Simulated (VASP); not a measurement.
# CsLuS2 (P6_3/mmc) in VASP: single point with PBE

Aim: the single point of CsLuS2 with PBE.

All numbers are computed with VASP 6.6.1; they aren't measurements. Logs are shortened: lines on timing, memory, paths and dates and some standing lists are left out, and cuts for length are marked.

### 1 The structure

It takes space group P6_3/mmc (No. 194, hexagonal). The conventional cell has a = 4.026 Å, b = 4.026 Å, c = 16.047 Å, α = 90.00°, β = 90.00°, γ = 120.00°. Cs (site symmetry -6m2) has 6 S at 3.47 Å as nearest neighbours. Lu (site symmetry -3m) has 6 S at 2.73 Å as nearest neighbours. Around S (site symmetry 3m) lie 3 Lu at 2.73 Å.

The cell comes from a database or a generator and needn't be the stable form of this composition.

### 2 Single point, PBE

INCAR

```
ALGO     = Fast           # electronic algorithm
EDIFF    = 1E-7           # SCF threshold, eV
ENCUT    = 520            # plane-wave cutoff, eV
GGA      = PE             # functional
ISIF     = 2              # what is computed and relaxed
ISMEAR   = 0              # smearing method
LASPH    = True           # aspherical terms in the spheres
LCHARG   = False          # write CHGCAR
LREAL    = False          # projectors in reciprocal space
LWAVE    = False          # write WAVECAR
NBANDS   = 56             # bands
NELM     = 100            # most SCF steps
PREC     = Accurate       # precision mode
SIGMA    = 0.05           # smearing width, eV
```

KPOINTS

```
k-points
0
Gamma
  8 8 2
```

POSCAR

```
CsLuS2
1.0
    4.0255598630      0.0000000000      0.0000000000
   -2.0127799315      3.4862371058      0.0000000000
    0.0000000000      0.0000000000     16.0474541241
Cs Lu S
2 2 4
Direct
    0.3333333333      0.6666666667      0.2500000000
    0.6666666667      0.3333333333      0.7500000000
    0.0000000000      0.0000000000      0.5000000000
    0.0000000000      0.0000000000      0.0000000000
    0.3333333333      0.6666666667      0.9103544244
    0.6666666667      0.3333333333      0.0896455756
    0.6666666667      0.3333333333      0.4103544244
    0.3333333333      0.6666666667      0.5896455756
```

Potentials or basis: VASP PAW PBE potentials, release 64 (Cs_sv, Lu, S).

The run is started by

```bash
$ cat potpaw_PBE.64/Cs_sv/POTCAR potpaw_PBE.64/Lu/POTCAR potpaw_PBE.64/S/POTCAR > POTCAR
$ mpirun -np 1 vasp_std > vasp.out
```

OUTCAR:

```text
EDIFF = 1E-7
   ENCUT = 520
   GGA = PE
   ISIF = 2
   ISMEAR = 0
   LASPH = True
   LREAL = False
   NELM = 100
   PREC = Accurate

 ion  position               nearest neighbor table
   1  0.333  0.667  0.250-
   2  0.667  0.333  0.750-
   3  0.000  0.000  0.500-   7 2.73   8 2.73   8 2.73   7 2.73   7 2.73   8 2.73
   4  0.000  0.000  0.000-   5 2.73   6 2.73   5 2.73   6 2.73   6 2.73   5 2.73
   5  0.333  0.667  0.910-   4 2.73   4 2.73   4 2.73
   6  0.667  0.333  0.090-   4 2.73   4 2.73   4 2.73
   7  0.667  0.333  0.410-   3 2.73   3 2.73   3 2.73
   8  0.333  0.667  0.590-   3 2.73   3 2.73   3 2.73

  LATTYP: Found a hexagonal cell.
 ALAT       =     4.0255598630
 C/A-ratio  =     3.9863906314

  Lattice vectors:

 A1 = (   4.0255598630,   0.0000000000,   0.0000000000)
 A2 = (  -2.0127799315,   3.4862371058,   0.0000000000)
 A3 = (   0.0000000000,   0.0000000000,  16.0474541241)

Analysis of symmetry for initial positions (statically):
=====================================================================
 Subroutine PRICEL returns:
 Original cell was already a primitive cell.

 Routine SETGRP: Setting up the symmetry group for a
 hexagonal supercell.

 Subroutine GETGRP returns: Found 24 space group operations
 (whereof 12 operations were pure point group operations)
 out of a pool of 24 trial point group operations.

The static configuration has the point symmetry D_3d.
 The point group associated with its full space group is D_6h.

Analysis of symmetry for dynamics (positions and initial velocities):
=====================================================================
 Subroutine PRICEL returns:
 Original cell was already a primitive cell.

 Routine SETGRP: Setting up the symmetry group for a
 hexagonal supercell.

 Subroutine GETGRP returns: Found 24 space group operations
 (whereof 12 operations were pure point group operations)
 out of a pool of 24 trial point group operations.

The dynamic configuration has the point symmetry D_3d.
 The point group associated with its full space group is D_6h.

 Subroutine INISYM returns: Found 24 space group operations
 (whereof 12 operations are pure point group operations),
 and found     1 'primitive' translations

----------------------------------------------------------------------------------------

                                     Primitive cell

  volume of cell :     225.2109

  direct lattice vectors                    reciprocal lattice vectors
     4.025559863  0.000000000  0.000000000     0.248412652  0.143421111  0.000000000
    -2.012779931  3.486237106  0.000000000     0.000000000  0.286842223  0.000000000
     0.000000000  0.000000000 16.047454124     0.000000000  0.000000000  0.062315180

  length of vectors
     4.025559863  4.025559863 16.047454124     0.286842223  0.286842223  0.062315180

  position of ions in fractional coordinates (direct lattice)
     0.333333333  0.666666667  0.250000000
     0.666666667  0.333333333  0.750000000
     0.000000000  0.000000000  0.500000000
     0.000000000  0.000000000  0.000000000
     0.333333333  0.666666667  0.910354424
     0.666666667  0.333333333  0.089645576
     0.666666667  0.333333333  0.410354424
     0.333333333  0.666666667  0.589645576

  ion indices of the primitive-cell ions
   primitive index   ion index
                 1           1
                 2           2
                 3           3
                 4           4
                 5           5
                 6           6
                 7           7
                 8           8

----------------------------------------------------------------------------------------

 KPOINTS: k-points

Automatic generation of k-mesh.
 Grid dimensions read from file:
 generate k-points for:    8    8    2

 Generating k-lattice:

  Cartesian coordinates                     Fractional coordinates (reciprocal lattice)
     0.031051581  0.017927639  0.000000000     0.125000000  0.000000000  0.000000000
     0.000000000  0.035855278  0.000000000     0.000000000  0.125000000  0.000000000
     0.000000000  0.000000000  0.031157590     0.000000000  0.000000000  0.500000000

  Length of vectors
     0.035855278  0.035855278  0.031157590

  Shift w.r.t. Gamma in fractional coordinates (k-lattice)
     0.000000000  0.000000000  0.000000000

 Subroutine IBZKPT returns following result:
 ===========================================

 Found     20 irreducible k-points:

 Following reciprocal coordinates:
            Coordinates               Weight
  0.000000  0.000000  0.000000      1.000000
  0.125000  0.000000  0.000000      6.000000
  0.250000  0.000000  0.000000      6.000000
  0.375000  0.000000  0.000000      6.000000
  0.500000  0.000000  0.000000      3.000000
  0.125000  0.125000  0.000000      6.000000
[... 12 lines left out ...]
  0.250000  0.250000  0.500000      6.000000
  0.375000  0.250000  0.500000      6.000000
   k-points           NKPTS =     20   k-points in BZ     NKDIM =     20   number of bands    NBANDS=     56
   number of dos      NEDOS =    301   number of ions     NIONS =      8
   total plane-waves  NPLWV = 108000
   dimension x,y,z NGX =    30 NGY =   30 NGZ =  120
   dimension x,y,z NGXF=    60 NGYF=   60 NGZF=  240
   ions per type =               2   2   4
   NGX,Y,Z   is equivalent  to a cutoff of  12.39, 12.39, 12.43 a.u.
   NGXF,Y,Z  is equivalent  to a cutoff of  24.78, 24.78, 24.86 a.u.
 SYSTEM =  unknown system
   PREC   = accura    normal or accurate (medium, high low for compatibility)
   ISTART =      0    job   : 0-new  1-cont  2-samecut
   ICHARG =      2    charge: 1-file 2-atom 10-const
   ISPIN  =      1    spin polarized calculation?
   LNONCOLLINEAR =      F non collinear calculations
   LSORBIT =      F    spin-orbit coupling
   LASPH  =      T    aspherical Exc in radial PAW
   ENCUT  =  520.0 eV  38.22 Ry    6.18 a.u.   7.48  7.48 29.84*2*pi/ulx,y,z
   NELM   =    100;   NELMIN=  2; NELMDL= -5     # of ELM steps
   EDIFF  = 0.1E-06   stopping-criterion for ELM
   LREAL  =      F    real-space projection
   EDIFFG = 0.1E-05   stopping-criterion for IOM
   NSW    =      0    number of steps for IOM
   IBRION =     -1    ionic relax: 0-MD 1-quasi-New 2-CG
   NFREE  =      0    steps in history (QN), initial steepest desc. (CG)
   ISIF   =      2    stress and relaxation
   ISYM   =      2    0-nonsym 1-usesym 2-fastsym
   POTIM  = 0.5000    time-step for ionic-motion
   TEBEG  =    0.0;   TEEND  =   0.0 temperature during run
   PSTRESS=    0.0 pullay stress
   NELECT =      92.0000    total number of electrons
   NUPDOWN=      -1.0000    fix difference up-down
   EMIN   =  10.00;   EMAX   =-10.00  energy-range for DOS
   EFERMI =   0.00;   METHOD = LEGACY
   ISMEAR =     0;   SIGMA  =   0.05  broadening in eV -4-tet -1-fermi 0-gaus
   EFERMI_NEDOS =   21; number of points for ismear=-14 and -15
   IALGO  =     68    algorithm
   IMIX   =      4    mixing-type and parameters
     AMIX     =   0.40;   BMIX     =  1.00
     AMIX_MAG =   1.60;   BMIX_MAG =  1.00
  volume/ion in A,a.u.               =      28.15       189.97
  Fermi-wavevector in a.u.,A,eV,Ry     =   1.214715  2.295478 20.075832  1.475532
  Thomas-Fermi vector in A             =   2.350126
   LORBIT       =      0    0 simple, 1 ext, 2 COOP (PROOUT), +10 PAW based schemes
   GGA     = PE    functional components
   LHFCALC =     F    Hartree Fock is set to
   AEXX    =    0.0000 exact exchange contribution
   IVDW    =     0    specifies the selected vdW correction
   LEPSILON=     F    determine dielectric tensor
   LRPA    =     F    only Hartree local field effects (RPA)
 non-spin polarized calculation
 RMM-DIIS sequential band-by-band and
 Gauss-broadening in eV      SIGMA  =   0.05
  energy-cutoff  :      520.00
  volume of cell :      225.21
 maximum number of plane-waves:      6108
 NGX is ok and might be reduce to    30
   NGX = 15   NGY = 15   NGZ = 59

 number of electron      92.0000020 magnetization

 Free energy of the ion-electron system (eV)
  ---------------------------------------------------
  ext. energy  EPLUGINS =         0.00000000
  ---------------------------------------------------
  free energy    TOTEN  =       -41.52399799 eV

  energy without entropy =      -41.52399799  energy(sigma->0) =      -41.52399799

 E-fermi :   2.4862     XC(G=0):  -9.2954

 val. band max:        2.1235229014   @ k =   0.0000   0.0000   0.0000
 cond. band min:       4.2909937847   @ k =   0.5000   0.0000   0.0000
 fundamental gap:      2.1674708833
 Fermi energy:         2.4861878035

 k-point     1 :       0.0000    0.0000    0.0000
  band No.  band energies     occupation
      1     -52.8883      2.00000
      2     -52.8883      2.00000
      3     -23.6135      2.00000
      4     -23.6135      2.00000
      5     -23.4988      2.00000
      6     -23.4988      2.00000
[... 48 lines left out ...]
     55       7.2830      0.00000
     56       7.8244      0.00000

 k-point     2 :       0.1250    0.0000    0.0000
  band No.  band energies     occupation
      1     -52.8879      2.00000
      2     -52.8879      2.00000
      3     -23.6104      2.00000
      4     -23.6104      2.00000
      5     -23.5143      2.00000
      6     -23.5143      2.00000
[... 48 lines left out ...]
     55       6.6908      0.00000
     56       7.6701      0.00000

 k-point     3 :       0.2500    0.0000    0.0000
  band No.  band energies     occupation
      1     -52.8871      2.00000
      2     -52.8871      2.00000
      3     -23.6030      2.00000
      4     -23.6029      2.00000
      5     -23.5514      2.00000
      6     -23.5514      2.00000
[... 936 lines left out ...]
 k-point    19 :       0.2500    0.2500    0.5000
  band No.  band energies     occupation
      1     -52.8860      2.00000
      2     -52.8860      2.00000
      3     -23.5923      2.00000
      4     -23.5923      2.00000
      5     -23.5832      2.00000
      6     -23.5832      2.00000
[... 48 lines left out ...]
     55       7.9581      0.00000
     56       8.2025      0.00000

 k-point    20 :       0.3750    0.2500    0.5000
  band No.  band energies     occupation
      1     -52.8858      2.00000
      2     -52.8858      2.00000
      3     -23.5903      2.00000
      4     -23.5903      2.00000
      5     -23.5833      2.00000
      6     -23.5833      2.00000
[... 48 lines left out ...]
     55       8.1286      0.00000
     56       8.2646      0.00000

------------------------ aborting loop because EDIFF is reached ----------------------------------------

  FORCE on cell =-STRESS in cart. coord.  units (eV):
  Direction    XX          YY          ZZ          XY          YZ          ZX
  --------------------------------------------------------------------------------------
  -------------------------------------------------------------------------------------
  Total        0.2131792      0.2131792      0.1423787      0.0000000      0.0000000      0.0000000
  in kB        1.5165822      1.5165822      1.0128989      0.0000000      0.0000000      0.0000000
  external PRESSURE =       1.3486878 kB  Pullay stress =       0.0000000 kB

 VOLUME and BASIS-vectors are now :
 -----------------------------------------------------------------------------
  energy-cutoff  :      520.00
  volume of cell :      225.21
      direct lattice vectors                 reciprocal lattice vectors
     4.025559863  0.000000000  0.000000000     0.248412652  0.143421111  0.000000000
    -2.012779931  3.486237106  0.000000000     0.000000000  0.286842223  0.000000000
     0.000000000  0.000000000 16.047454124     0.000000000  0.000000000  0.062315180

 POSITION                                       TOTAL-FORCE (eV/Angst)
 -----------------------------------------------------------------------------------
     -0.00000      2.32416      4.01186        -0.000000      0.000000      0.000000
      2.01278      1.16208     12.03559         0.000000      0.000000      0.000000
      0.00000      0.00000      8.02373        -0.000000     -0.000000      0.000000
      0.00000      0.00000      0.00000         0.000000     -0.000000      0.000000
     -0.00000      2.32416     14.60887        -0.000000      0.000000     -0.018565
      2.01278      1.16208      1.43858         0.000000     -0.000000      0.018565
      2.01278      1.16208      6.58514         0.000000     -0.000000     -0.018565
     -0.00000      2.32416      9.46231        -0.000000      0.000000      0.018565
 -----------------------------------------------------------------------------------
    total drift:                               -0.000001      0.000000     -0.000000

  FREE ENERGIE OF THE ION-ELECTRON SYSTEM (eV)
  ---------------------------------------------------
  free  energy   TOTEN  =       -41.5239979856 eV

  energy  without entropy=      -41.5239979856  energy(sigma->0) =      -41.52399799
```

Wall time 29 min (1 thread of Intel Xeon Platinum 8488C (Sapphire Rapids), shared host); peak memory 0.46 GiB.

What came out:

* Free energy: -41.5240 eV
* Pressure: 0.1 GPa
* Largest force: 0.019 eV/Å
* Band gap on the k mesh: 2.17 eV, indirect (least direct gap 2.88 eV)

Forces on the atoms (eV/Å):
```
Cs   0.000  0.000  0.000
Cs   0.000  0.000  0.000
Lu   0.000  0.000  0.000
Lu   0.000  0.000  0.000
S    0.000  0.000 -0.019
S    0.000  0.000  0.019
S    0.000  0.000 -0.019
S    0.000  0.000  0.019
```

Caveat: spin-orbit coupling is left out, which moves the levels of the heavy elements. A k mesh can miss the band edges.
